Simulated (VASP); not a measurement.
# BaFeO2F (P4/mmm) in VASP: single point with PBEsol

Aim: the single point of BaFeO2F with PBEsol.

All numbers are computed with VASP 6.6.1; they aren't measurements. Logs are shortened: lines on timing, memory, paths and dates and some standing lists are left out, and cuts for length are marked.

## 1. The cell of the first run

Symmetry: P4/mmm, No. 123, tetragonal system. Conventional cell: a = 3.767 Å, b = 3.767 Å, c = 4.177 Å, α = 90.00°, β = 90.00°, γ = 90.00°. Ba (site symmetry 4/mmm) has 4 F at 2.66 Å and 8 O at 2.81 Å and 8 Fe at 3.38 Å within 3.5 Å. Within 2.5 Å of Fe (site symmetry 4/mmm) lie 4 O at 1.88 Å and 2 F at 2.09 Å. O (site symmetry mmm) has 2 Fe at 1.88 Å within 2.5 Å. Within 2.9 Å of F (site symmetry 4/mmm) lie 2 Fe at 2.09 Å and 4 Ba at 2.66 Å and 8 O at 2.81 Å.

## 2. Single point, PBEsol, collinear spin, ferromagnetic start (11.85 Å³/atom)

Contents of INCAR:

```
SYSTEM = BaFeO2F
PREC = Accurate ; ENCUT = 520
EDIFF = 1E-6 ; ISMEAR = 0
SIGMA = 0.1 ; LREAL = .FALSE.
LASPH = .TRUE. ; NELM = 150
ALGO = Normal ; ISIF = 2
LWAVE = .FALSE. ; LCHARG = .FALSE.
ISPIN = 2 ; MAGMOM = 0 3.13 0.19 0.19 0
LORBIT = 11 ; LMAXMIX = 4
GGA = PS ; NBANDS = 30
```

Contents of KPOINTS:

```
Automatic mesh
0
G
  10 10 8
  0 0 0
```

Contents of POSCAR:

```
BaFeO2F
1.0
    3.7665890440      0.0000000000      0.0000000000
    0.0000000000      3.7665890440      0.0000000000
    0.0000000000      0.0000000000      4.1766195600
Ba Fe O F
1 1 2 1
Direct
    0.0000000000      0.0000000000      0.0000000000
    0.5000000000      0.5000000000      0.5000000000
    0.5000000000      0.0000000000      0.5000000000
    0.0000000000      0.5000000000      0.5000000000
    0.5000000000      0.5000000000      0.0000000000
```

Potentials or basis: VASP PAW PBE potentials, release 64 (Ba_sv, Fe, O, F).

The run is started by

```console
cat potpaw_PBE.64/Ba_sv/POTCAR potpaw_PBE.64/Fe/POTCAR potpaw_PBE.64/O/POTCAR potpaw_PBE.64/F/POTCAR > POTCAR
mpirun -np 1 vasp_std > vasp.out
```

OUTCAR:

```text
SYSTEM = BaFeO2F
   PREC = Accurate
   ENCUT = 520
   EDIFF = 1E-6
   ISMEAR = 0
   LREAL = .FALSE.
   LASPH = .TRUE.
   NELM = 150
   ISIF = 2
   ISPIN = 2
   LORBIT = 11
   GGA = PS

 ion  position               nearest neighbor table
   1  0.000  0.000  0.000-   5 2.66   5 2.66   5 2.66   5 2.66   4 2.81   4 2.81   4 2.81   4 2.81
                             3 2.81   3 2.81   3 2.81   3 2.81   2 3.38   2 3.38   2 3.38   2 3.38
   2  0.500  0.500  0.500-   3 1.88   4 1.88   3 1.88   4 1.88   5 2.09   5 2.09   1 3.38   1 3.38
                             1 3.38   1 3.38   1 3.38   1 3.38   1 3.38   1 3.38
   3  0.500  0.000  0.500-   2 1.88   2 1.88   1 2.81   1 2.81   1 2.81   1 2.81
   4  0.000  0.500  0.500-   2 1.88   2 1.88   1 2.81   1 2.81   1 2.81   1 2.81
   5  0.500  0.500  0.000-   2 2.09   2 2.09   1 2.66   1 2.66   1 2.66   1 2.66

  LATTYP: Found a simple tetragonal cell.
 ALAT       =     3.7665890440
 C/A-ratio  =     1.1088599025

  Lattice vectors:

 A1 = (   3.7665890440,   0.0000000000,   0.0000000000)
 A2 = (   0.0000000000,   3.7665890440,   0.0000000000)
 A3 = (   0.0000000000,   0.0000000000,   4.1766195600)

Analysis of symmetry for initial positions (statically):
=====================================================================
 Subroutine PRICEL returns:
 Original cell was already a primitive cell.

 Routine SETGRP: Setting up the symmetry group for a
 simple tetragonal supercell.

 Subroutine GETGRP returns: Found 16 space group operations
 (whereof 16 operations were pure point group operations)
 out of a pool of 16 trial point group operations.

The static configuration has the point symmetry D_4h.

Analysis of symmetry for dynamics (positions and initial velocities):
=====================================================================
 Subroutine PRICEL returns:
 Original cell was already a primitive cell.

 Routine SETGRP: Setting up the symmetry group for a
 simple tetragonal supercell.

 Subroutine GETGRP returns: Found 16 space group operations
 (whereof 16 operations were pure point group operations)
 out of a pool of 16 trial point group operations.

The dynamic configuration has the point symmetry D_4h.

Analysis of structural, dynamic, and magnetic symmetry:
=====================================================================
 Subroutine PRICEL returns:
 Original cell was already a primitive cell.

 Routine SETGRP: Setting up the symmetry group for a
 simple tetragonal supercell.

 Subroutine GETGRP returns: Found 16 space group operations
 (whereof 16 operations were pure point group operations)
 out of a pool of 16 trial point group operations.

The overall configuration has the point symmetry D_4h.

 Subroutine INISYM returns: Found 16 space group operations
 (whereof 16 operations are pure point group operations),
 and found     1 'primitive' translations

----------------------------------------------------------------------------------------

                                     Primitive cell

  volume of cell :      59.2545

  direct lattice vectors                    reciprocal lattice vectors
     3.766589044  0.000000000  0.000000000     0.265492197  0.000000000  0.000000000
     0.000000000  3.766589044  0.000000000     0.000000000  0.265492197  0.000000000
     0.000000000  0.000000000  4.176619560     0.000000000  0.000000000  0.239428079

  length of vectors
     3.766589044  3.766589044  4.176619560     0.265492197  0.265492197  0.239428079

  position of ions in fractional coordinates (direct lattice)
     0.000000000  0.000000000  0.000000000
     0.500000000  0.500000000  0.500000000
     0.500000000  0.000000000  0.500000000
     0.000000000  0.500000000  0.500000000
     0.500000000  0.500000000  0.000000000

  ion indices of the primitive-cell ions
   primitive index   ion index
                 1           1
                 2           2
                 3           3
                 4           4
                 5           5

----------------------------------------------------------------------------------------

 KPOINTS: Automatic mesh

Automatic generation of k-mesh.
 Grid dimensions read from file:
 generate k-points for:   10   10    8

 Generating k-lattice:
[... 23 lines left out ...]
  0.400000  0.000000  0.000000      4.000000
  0.500000  0.000000  0.000000      2.000000
[... 16 lines left out ...]
  0.100000  0.000000  0.125000      8.000000
  0.200000  0.000000  0.125000      8.000000
 [... further k-points ...]
   k-points           NKPTS =    105   k-points in BZ     NKDIM =    105   number of bands    NBANDS=     30
   number of dos      NEDOS =    301   number of ions     NIONS =      5
   total plane-waves  NPLWV =  25088
   dimension x,y,z NGX =    28 NGY =   28 NGZ =   32
   dimension x,y,z NGXF=    56 NGYF=   56 NGZF=   64
   ions per type =               1   1   2   1
   NGX,Y,Z   is equivalent  to a cutoff of  12.36, 12.36, 12.74 a.u.
   NGXF,Y,Z  is equivalent  to a cutoff of  24.72, 24.72, 25.47 a.u.
 SYSTEM =  BaFeO2F
   PREC   = accura    normal or accurate (medium, high low for compatibility)
   ISTART =      0    job   : 0-new  1-cont  2-samecut
   ICHARG =      2    charge: 1-file 2-atom 10-const
   ISPIN  =      2    spin polarized calculation?
   LNONCOLLINEAR =      F non collinear calculations
   LSORBIT =      F    spin-orbit coupling
   LASPH  =      T    aspherical Exc in radial PAW
   ENCUT  =  520.0 eV  38.22 Ry    6.18 a.u.   7.00  7.00  7.77*2*pi/ulx,y,z
   NELM   =    150;   NELMIN=  2; NELMDL= -5     # of ELM steps
   EDIFF  = 0.1E-05   stopping-criterion for ELM
   LREAL  =      F    real-space projection
   EDIFFG = 0.1E-04   stopping-criterion for IOM
   NSW    =      0    number of steps for IOM
   IBRION =     -1    ionic relax: 0-MD 1-quasi-New 2-CG
   NFREE  =      0    steps in history (QN), initial steepest desc. (CG)
   ISIF   =      2    stress and relaxation
   ISYM   =      2    0-nonsym 1-usesym 2-fastsym
   POTIM  = 0.5000    time-step for ionic-motion
   TEBEG  =    0.0;   TEEND  =   0.0 temperature during run
   PSTRESS=    0.0 pullay stress
   NELECT =      37.0000    total number of electrons
   NUPDOWN=      -1.0000    fix difference up-down
   EMIN   =  10.00;   EMAX   =-10.00  energy-range for DOS
   EFERMI =   0.00;   METHOD = LEGACY
   ISMEAR =     0;   SIGMA  =   0.10  broadening in eV -4-tet -1-fermi 0-gaus
   EFERMI_NEDOS =   21; number of points for ismear=-14 and -15
   IALGO  =     38    algorithm
   IMIX   =      4    mixing-type and parameters
     AMIX     =   0.40;   BMIX     =  1.00
     AMIX_MAG =   1.60;   BMIX_MAG =  1.00
  volume/ion in A,a.u.               =      11.85        79.97
  Fermi-wavevector in a.u.,A,eV,Ry     =   1.399270  2.644237 26.639626  1.957957
  Thomas-Fermi vector in A             =   2.522346
   LORBIT       =     11    0 simple, 1 ext, 2 COOP (PROOUT), +10 PAW based schemes
   GGA     = PS    functional components
   LHFCALC =     F    Hartree Fock is set to
   AEXX    =    0.0000 exact exchange contribution
   IVDW    =     0    specifies the selected vdW correction
   LEPSILON=     F    determine dielectric tensor
   LRPA    =     F    only Hartree local field effects (RPA)
 spin polarized calculation
 Gauss-broadening in eV      SIGMA  =   0.10
  energy-cutoff  :      520.00
  volume of cell :       59.25
 maximum number of plane-waves:      1632
   NGX = 15   NGY = 15   NGZ = 15

 number of electron      36.9999985 magnetization       3.4759436

 Free energy of the ion-electron system (eV)
  ---------------------------------------------------
  ext. energy  EPLUGINS =         0.00000000
  ---------------------------------------------------
  free energy    TOTEN  =       -34.68719743 eV

  energy without entropy =      -34.67995104  energy(sigma->0) =      -34.68357423

 E-fermi :   4.8955     XC(G=0): -11.7530

 val. band max:        4.8765543445   @ k =   0.3000   0.2000   0.0000
 cond. band min:       4.9000579430   @ k =   0.4000   0.2000   0.0000
 fundamental gap:      0.0235035985
 Fermi energy:         4.8955433487

 spin component 1

 k-point     1 :       0.0000    0.0000    0.0000
  band No.  band energies     occupation
      1     -22.2465      1.00000
      2     -19.7781      1.00000
      3     -14.0952      1.00000
      4     -13.0941      1.00000
      5      -7.2964      1.00000
      6      -7.1750      1.00000
[... 781 lines left out ...]
     29      17.9120      0.00000
     30      20.1170      0.00000

 [... further k-points ...]

 spin component 2

 k-point     1 :       0.0000    0.0000    0.0000
  band No.  band energies     occupation
      1     -22.2163      1.00000
      2     -19.6384      1.00000
      3     -13.7798      1.00000
      4     -12.7433      1.00000
      5      -7.2560      1.00000
      6      -7.1570      1.00000
[... 781 lines left out ...]
     29      18.3687      0.00000
     30      20.4213      0.00000

 [... further k-points ...]

------------------------ aborting loop because EDIFF is reached ----------------------------------------

  FORCE on cell =-STRESS in cart. coord.  units (eV):
  Direction    XX          YY          ZZ          XY          YZ          ZX
  --------------------------------------------------------------------------------------
  -------------------------------------------------------------------------------------
  Total        4.2310108      4.2310108      3.9514883      0.0000000     -0.0000000      0.0000000
  in kB      114.4019232    114.4019232    106.8439374      0.0000000     -0.0000000      0.0000000
  external PRESSURE =     111.8825946 kB  Pullay stress =       0.0000000 kB

 VOLUME and BASIS-vectors are now :
 -----------------------------------------------------------------------------
  energy-cutoff  :      520.00
  volume of cell :       59.25
      direct lattice vectors                 reciprocal lattice vectors
     3.766589044  0.000000000  0.000000000     0.265492197  0.000000000  0.000000000
     0.000000000  3.766589044  0.000000000     0.000000000  0.265492197  0.000000000
     0.000000000  0.000000000  4.176619560     0.000000000  0.000000000  0.239428079

 POSITION                                       TOTAL-FORCE (eV/Angst)
 -----------------------------------------------------------------------------------
      0.00000      0.00000      0.00000         0.000000      0.000000      0.000000
      1.88329      1.88329      2.08831         0.000000      0.000000      0.000000
      1.88329      0.00000      2.08831         0.000000      0.000000      0.000000
      0.00000      1.88329      2.08831         0.000000      0.000000      0.000000
      1.88329      1.88329      0.00000         0.000000      0.000000      0.000000
 -----------------------------------------------------------------------------------
    total drift:                                0.000000      0.000000      0.000000

  FREE ENERGIE OF THE ION-ELECTRON SYSTEM (eV)
  ---------------------------------------------------
  free  energy   TOTEN  =       -34.6871974273 eV

  energy  without entropy=      -34.6799510391  energy(sigma->0) =      -34.68357423

 total charge

# of ion       s       p       d       tot
------------------------------------------
    1        2.004   5.641   0.349   7.994
    2        0.399   0.631   6.171   7.201
    3        1.557   3.443   0.000   5.000
    4        1.557   3.443   0.000   5.000
    5        1.739   4.377   0.000   6.116
--------------------------------------------------
tot          7.256  17.535   6.520  31.311

 magnetization (x)

# of ion       s       p       d       tot
------------------------------------------
    1        0.001   0.004   0.004   0.009
    2        0.024   0.017   2.896   2.937
    3        0.008   0.148   0.000   0.156
    4        0.008   0.148   0.000   0.156
    5        0.008   0.066   0.000   0.074
--------------------------------------------------
tot          0.049   0.383   2.900   3.332
```

It took 5.6 min on 1 thread of Intel Xeon Platinum 8259CL at 2.50GHz (Skylake/Cascade Lake), shared host; peak memory 0.41 GiB.

What came out:

```
Free energy                                           : -34.6872 eV
Pressure                                              : 11.2 GPa
Net moment                                            : 3.48 μB per cell
Site moments                                          : Ba +0.01; Fe +2.94; O +0.16; F +0.07 μB
Valence electrons inside the program's atomic spheres : Ba 7.99; Fe 7.20; O 5.00; F 6.12
```

Caveat: the cell stands under pressure; the PAW data sets were made with another functional, which shifts forces and pressure a little; spin-orbit coupling is left out, which moves the levels of the heavy elements; a cell with one magnetic atom can't hold antiferromagnetic order, which such compounds often take; semilocal functionals often make such compounds metallic where correlation or magnetic order opens a gap, which also shifts bond lengths. With open d or f shells a metallic result of PBEsol can be an artefact of self-interaction; +U or a hybrid may open a gap.
